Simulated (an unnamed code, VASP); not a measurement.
# CuO in two plane-wave programs, part 2 of 2

Aim: how closely do two programs agree when they are given the same cell, functional and k mesh? The two relaxations start from unlike cells of this crystal (the structure described is the unnamed code's start), so only their ends are compared.

VASP 6.6.1 and the unnamed code.

So far: Starting point; VASP: relaxation of cell and atoms, PBE with D4.

**3. The unnamed code: relaxation of cell and atoms, PBE with D4**

Level of this step: the unnamed code beside VASP: Kohn-Sham DFT, plane waves, PBE with D4 (unnamed code).

The unnamed code runs on its default PAW (the set named soft_2) files.

Its own start cell and the same functional, mesh and smearing now go to the unnamed code, which takes its cutoff from its data sets.

input.yaml

```yaml
crystal:
  lattice:
    - [2.3245, -1.7191, 0.0]
    - [2.3245, 1.7191, 0.0]
    - [-0.7792201308, 0.0, 5.1281366]
  atoms:
    - { symbol: Cu, position: [0.0, 0.5, 0.0], spin: 0.6 }
    - { symbol: Cu, position: [0.5, 0.0, 0.5], spin: 0.6 }
    - { symbol: O, position: [0.583, 0.417, 0.25] }
    - { symbol: O, position: [0.417, 0.583, 0.75] }
magnetization:
  spin_polarized: true
kpoints:
  mp_grid: { grid: [10, 10, 5] }
scf:
  occupations: { method: fermi_dirac, width: 0.05 }
hamiltonian:
  xc: pbe
  pseudopotentials: { kind: paw }
  dispersion: d4
relax:
  f_tol: 0.01
  max_steps: 60
  cell: { stress_tol: 0.02 }
output:
  forces: true
  stress: true
```

Command:

```sh
$ dft run input.yaml --threads 4 --pin off --max-ram 8192MiB --backend cpu --events-out ev --progress --plain --runs-dir out
```

Numbers of over 12 decimals in the logs are rounded to 6 here.

The log of the run:

```text
Engine: dft, aarch64-unknown-linux-gnu
Pseudopotentials: kind: paw
Pseudopotential: Cu, paw, valence charge 19, recommended cutoff 420 eV (normal), Cu.paw
Pseudopotential: O, paw, valence charge 6, recommended cutoff 420 eV (normal), O.paw
Functional definition: PBE
  parameter kappa = 0.804
  parameter beta = 0.066725
  exchange = pbe_x(kappa = kappa, mu = beta*pi^2/3)
  correlation = pbe_c(beta = beta)
Crystal: 4 atoms, lattice volume = 40.985 Å³
Basis set: ecut = 420 eV, 817 PW (Γ), exchange–correlation on 40×40×72 points (8 copies of the dense FFT grid, shifted against one another)
Bands: 31, of which v1, the nominal top of the filled ones, is band 25 counted from 1 (24 counted from 0)
Symmetry: 4 space group operations
Space group: C2/c (ITA 15), of the structure as read, at distance tolerance 3.4e-5 Å
Magnetic group: BNS 15.85 (UNI 92), of the structure as read, at distance tolerance 3.4e-5 Å
k-points: 141 of 500
Non-local potential: Cu, projectors of the file, l = 0: 3, l = 1: 2, l = 2: 3, l = 3: 1
Non-local potential: O, projectors of the file, l = 0: 2, l = 1: 2, l = 2: 1
PAW form: soft (Blöchl's): semilocal exchange-correlation on the pseudo side does not see the compensation charge
PAW one-centre angular grid: Cu, 590 points (default); XC on 64 Gauss nodes
PAW one-centre angular grid: O, 110 points (default); XC on 64 Gauss nodes
Initial density: superposition of atomic densities (chi_scale 0.1, normalization cell, long waves kept (reshape's long-wave potential 0.00 eV rms))
Starting moments: Σ|m| = 1.2 μB on 2 of 4 sites
Initial wavefunctions: pseudopotential atomic-orbital guess
Functional: x = pbe(κ = 0.804, μ = 0.219515), c = pbe(β = 0.066725)
iter 1 solved again at ethr=6.38e-4 eV; its pass at ethr=3.10e-3 eV (dr2=3.19e-1 eV) is discarded
SCF iter   1: F=—  HF=-14383.262722 eV  |F-HF|=—  |Δ(HF+E_count)|=         —  Δρ=5.65e-2 (↑5.19e-2 ↓5.65e-2)  dr2=3.21e-1  dr2_m=8.22e-1  M=0.377 μB ∫|m|=0.405 μB  β_m=0.30  ethr=6.38e-4  ⟨swp⟩=1.0  Hψ=41352  notcnv=0
preconditioner: auto → Kerker (q_TF=auto, 2.820 Å⁻¹)  [metal: Δε(μ)=0.008 eV  Ē_g=12.322 eV  σ=0.050 eV  W_gap=0.04  n_scr=18 (ndim 8)  ℏωp=33.8 eV  f_vac=0.000  D(μ)=1.99/eV (n_scr^D=20)]
spin=Collinear: Kerker preconditioning applied to the charge; magnetization (m = ρ↑ − ρ↓) channel mixes plain (no charge-response kernel on spin).
SCF iter   2: F=—  HF=-14383.393023 eV  |F-HF|=—  |Δ(HF+E_count)|=   1.30e-1  Δρ=4.49e-2 (↑4.49e-2 ↓3.30e-2)  dr2=1.79e-1  dr2_m=4.13e-1  M=0.378 μB ∫|m|=0.405 μB  β_m=0.30  ethr=6.38e-4  ⟨swp⟩=2.1  Hψ=11695  notcnv=0
SCF iter   3: F=—  HF=-14383.491795 eV  |F-HF|=—  |Δ(HF+E_count)|=   9.88e-2  Δρ=3.40e-2 (↑3.40e-2 ↓2.42e-2)  dr2=1.07e-1  dr2_m=2.33e-1  M=0.356 μB ∫|m|=0.380 μB  β_m=0.30  ethr=3.58e-4  ⟨swp⟩=2.0  Hψ=12206  notcnv=0  defer=241
SCF iter   4: F=—  HF=-14383.600781 eV  |F-HF|=—  |Δ(HF+E_count)|=   1.09e-1  Δρ=2.23e-2 (↑2.23e-2 ↓1.42e-2)  dr2=2.98e-2  dr2_m=1.23e-1  M=0.346 μB ∫|m|=0.370 μB  β_m=0.30  ethr=2.15e-4  ⟨swp⟩=2.1  Hψ=14026  notcnv=0  defer=275
SCF iter   5: F=—  HF=-14383.601154 eV  |F-HF|=—  |Δ(HF+E_count)|=   3.73e-4  Δρ=1.60e-2 (↑1.60e-2 ↓1.27e-2)  dr2=6.61e-3  dr2_m=7.65e-2  M=0.321 μB ∫|m|=0.343 μB  β_m=0.30  ethr=5.95e-5  ⟨swp⟩=1.1  Hψ=9783  notcnv=0  defer=281
SCF iter   6: F=—  HF=-14383.605043 eV  |F-HF|=—  |Δ(HF+E_count)|=   3.89e-3  Δρ=1.27e-2 (↑1.03e-2 ↓1.27e-2)  dr2=1.56e-3  dr2_m=4.98e-2  M=0.295 μB ∫|m|=0.316 μB  β_m=0.30  ethr=1.32e-5  ⟨swp⟩=2.0  Hψ=14503  notcnv=0  defer=281
SCF iter   7: F=—  HF=-14383.608286 eV  |F-HF|=—  |Δ(HF+E_count)|=   3.24e-3  Δρ=1.05e-2 (↑7.89e-3 ↓1.05e-2)  dr2=1.78e-3  dr2_m=3.15e-2  M=0.276 μB ∫|m|=0.296 μB  β_m=0.30  ethr=3.12e-6  ⟨swp⟩=1.6  Hψ=10981  notcnv=0  defer=281
SCF iter   8: F=—  HF=-14383.609861 eV  |F-HF|=—  |Δ(HF+E_count)|=   1.57e-3  Δρ=7.93e-3 (↑6.73e-3 ↓7.93e-3)  dr2=3.87e-4  dr2_m=2.02e-2  M=0.259 μB ∫|m|=0.278 μB  β_m=0.30  ethr=3.12e-6  ⟨swp⟩=1.3  Hψ=9078  notcnv=0  defer=281
Mixer restart at iter 8: flushing history
spin-set hold released at iteration 8 (site moments contracting): the magnetisation degrees of freedom join the quasi-Newton model from the next iteration; the mixer history was flushed
SCF iter   9: F=—  HF=-14383.611043 eV  |F-HF|=—  |Δ(HF+E_count)|=   1.18e-3  Δρ=6.43e-3 (↑5.54e-3 ↓6.43e-3)  dr2=2.27e-4  dr2_m=1.34e-2  M=0.244 μB ∫|m|=0.261 μB  β_m=0.49  ethr=7.74e-7  ⟨swp⟩=1.7  Hψ=10104  notcnv=0  defer=282
SCF iter  10: F=—  HF=-14383.613643 eV  |F-HF|=—  |Δ(HF+E_count)|=   2.60e-3  Δρ=2.39e-3 (↑2.16e-3 ↓2.39e-3)  dr2=3.81e-5  dr2_m=1.94e-3  M=0.176 μB ∫|m|=0.189 μB  β_m=0.82  ethr=4.54e-7  ⟨swp⟩=2.0  Hψ=15399  notcnv=0  defer=282
SCF iter  11: F=—  HF=-14383.615025 eV  |F-HF|=—  |Δ(HF+E_count)|=   1.38e-3  Δρ=1.60e-3 (↑1.60e-3 ↓9.21e-4)  dr2=8.70e-4  dr2_m=3.19e-4  M=0.104 μB ∫|m|=0.112 μB  β_m=0.90  ethr=7.61e-8  ⟨swp⟩=2.6  Hψ=17106  notcnv=0  defer=282
[...]
SCF 22 converged in 7 iterations: F = -14383.746725 eV  dr2 = 1.25e-12
relax step  22: F+E_penalty+E_count = -14383.74672458 eV  Δ(F+E_penalty+E_count) = -1.381e-5 eV  max|allowed force component| = 9.297e-5 eV/Å  Δτ_max = 0.0000 Å  P = +0.004 GPa  Ω = 43.600 Å³  stress off target by 3.95e-2 GPa  SCF on the basis re-selected at this cell (its energy is not comparable with the rows above)  (7 SCF iters)
[...]
relax step  23: F+E_penalty+E_count = -14383.74673234 eV  Δ(F+E_penalty+E_count) = -7.767e-6 eV  max|allowed force component| = 1.612e-5 eV/Å  Δτ_max = 0.0004 Å  P = -0.000 GPa  Ω = 43.603 Å³  energy of the carried Pulay correction = -8.669e-6 eV  (6 SCF iters, dr2 threshold 3.89e-9 eV, accepted)
[...]
relax step  24: F+E_penalty+E_count = -14383.74674375 eV  Δ(F+E_penalty+E_count) = -1.141e-5 eV  max|allowed force component| = 2.296e-5 eV/Å  Δτ_max = 0.0000 Å  P = +0.001 GPa  Ω = 43.603 Å³  stress off target by 1.33e-2 GPa  SCF on the basis re-selected at this cell (its energy is not comparable with the rows above)  (6 SCF iters)
basis re-selected at this cell: Δ(F+E_penalty+E_count) = -1.141e-5 eV, ΔP = +0.001 GPa vs the last step (what re-selecting the basis moved, of the pressure what is left beyond the Pulay correction that the steps carried, after the strain that the cell walked since its last selection, with what the two solves' SCF thresholds leave and, on support functions, any second-order correction that the steps lacked; it is no m [...]
SCF converged after 6 iterations
Magnetization: -0.0000 μB (25.0000 up, 25.0000 down)
Absolute magnetization: 0.0000 μB (∫|ρ↑−ρ↓|, with the PAW one-centre terms)
Spin contamination: 0.0000 ħ² per cell (⟨S²⟩ above its minimum at these occupations)
Per-site moments (μB) at R_I (Å): [(-1.7501499498905958e-7, 0.801094), (-1.7501499520714126e-7, 0.801094), (-8.732357843417583e-8, 0.801094), (-8.732357844037747e-8, 0.801094)]
Free energy (F): -14383.746744 eV
Harris-Foulkes:  -14383.746744 eV  (|F-HF|=1.46e-11)
Internal energy: -14383.725842 eV  (E = F + TS)
E sigma→0 (E₀):  -14383.736293 eV
Entropy (-TS):   -0.020902 eV (-5.225 meV/atom)
Fermi energy:    11.160239 eV
--- Per-component energies (eV) ---
  E_band       = -915.258138
  E_kinetic    = 942.440617
  E_local      = -10094.748664  (includes V_loc(G=0)·N_el)
  E_nonlocal   = 875.670846
  E_hartree    = 4371.264427
  E_xc         = -323.841798
  E_vxc        = -415.681907  (∫ρ·V_xc dr)
  E_paw        = -3636.934699  (= ΣΔE_a)
  E_vpaw       = -965.473510  (= ΣTr[D̂ρ^β])
  E_aug_tail   = 0.005591  (compensation charges beyond the density's cutoff)
  E_ewald      = -6516.393635
  E_disp       = -1.188526  (pairwise vdW)
  E_smearing   = -0.020902  (= −TS)
  E_closure    = -0.000000  (closes the sum)
  Σ components = -14383.746744   (vs F -14383.746744, Δ=0.00e0)
--- Forces (eV/Å), atoms counted from 1 ---
  atom   1  Cu     0.00000000     0.00000000    -0.00000000
  atom   2  Cu     0.00000000     0.00000000     0.00000000
  atom   3  O      0.00000000    -0.00002296     0.00000000
  atom   4  O      0.00000000     0.00002296    -0.00000000
  max |Σ_I F_I| component: 5.52e-30 eV/Å
--- Stress (GPa, compression-positive) ---
       -0.012289      -0.000000       0.000457
       -0.000000       0.013332      -0.000000
        0.000457      -0.000000       0.000539
  P = ⅓ Tr σ = 0.0005 GPa (0.005 kbar)
--- Relaxed structure (18 steps of the walk, 18 accepted, 6 SCFs on fresh bases) ---
  F+E_penalty+E_count = -14383.74674375 eV   max|allowed force component| = 2.296e-5 eV/Å   (the final SCF, on the basis selected at the relaxed cell)
  cell:  # Å, volume = 43.6027 Å³
    - [2.056997, -2.057433, 0.146620]
    - [2.056997, 2.057433, 0.146620]
    - [-0.366085, 0.0, 5.125289]
  atoms:
    - { symbol: Cu, position: [1.951563910473908e-17, 0.500000, 0.0] }
    - { symbol: Cu, position: [0.500000, 0.0, 0.5] }
    - { symbol: O, position: [0.500039, 0.499961, 0.250000] }
    - { symbol: O, position: [0.499961, 0.500039, 0.75] }
```

It took 2.3 min on 4 threads of Arm Neoverse V1, shared host; peak memory 0.59 GiB.

The column dr2 measures how far the density is from self-consistency, as an energy; F and HF (Harris–Foulkes) agree once it is small.

**4. Comparison**

Known differences besides the potentials themselves: the data sets hold 50 valence electrons in the unnamed code (on its default PAW (the set named soft_2) files) and 34 in VASP; the cutoff is 420 eV in the unnamed code and 600 eV in VASP; the unnamed code adds a Pulay correction to the stress that steers its cell, VASP none. Total energies have different zeros and are not compared.

The two programs side by side:

```
                                         quantity  unnamed  VASP  difference
                                      volume (Å³)   43.60  43.74     -0.32 %
edge a after relaxation, in the typed setting (Å)   2.913  2.914     -0.04 %
edge c after relaxation, in the typed setting (Å)   5.138  5.151     -0.24 %
```

Found at a tolerance of 0.01 Å, the end structures differ in symmetry: Cccm in the unnamed code, C2/c in VASP; the atoms lie within 0.05 Å of each other, which can come from where the walks stopped or from unlike electronic states.

**5. Summary of results**

```
difference in volume (relaxation of cell and atoms, PBE with D4) : -0.32 %
```

What this shows: The difference in volume is -0.32 % (relaxation of cell and atoms, PBE with D4), within the 1.2 % picked in this series as the mark of a large difference, as far as the stopping tolerances let one tell. The data sets hold unlike numbers of valence electrons (50 in the unnamed code and 34 in VASP), so part of the differences may come from the potentials. How closely two codes agree says nothing of how well the functional describes the real material.

[Lines on the potential files, build, host, timing and source positions are cut from VASP's logs without a mark.]

[Logs are printed without paths, hosts, clocks, repeated set-up lines and the standing remarks that a program may print on its own settings, such as how far it seeks lower states.]

[Hosts, paths, dates, database ids (printed as entryN), source tags and the programs' standing remarks are cut or masked in the printed files.]

[VASP runs that did not converge can be left out without a line of their own.]
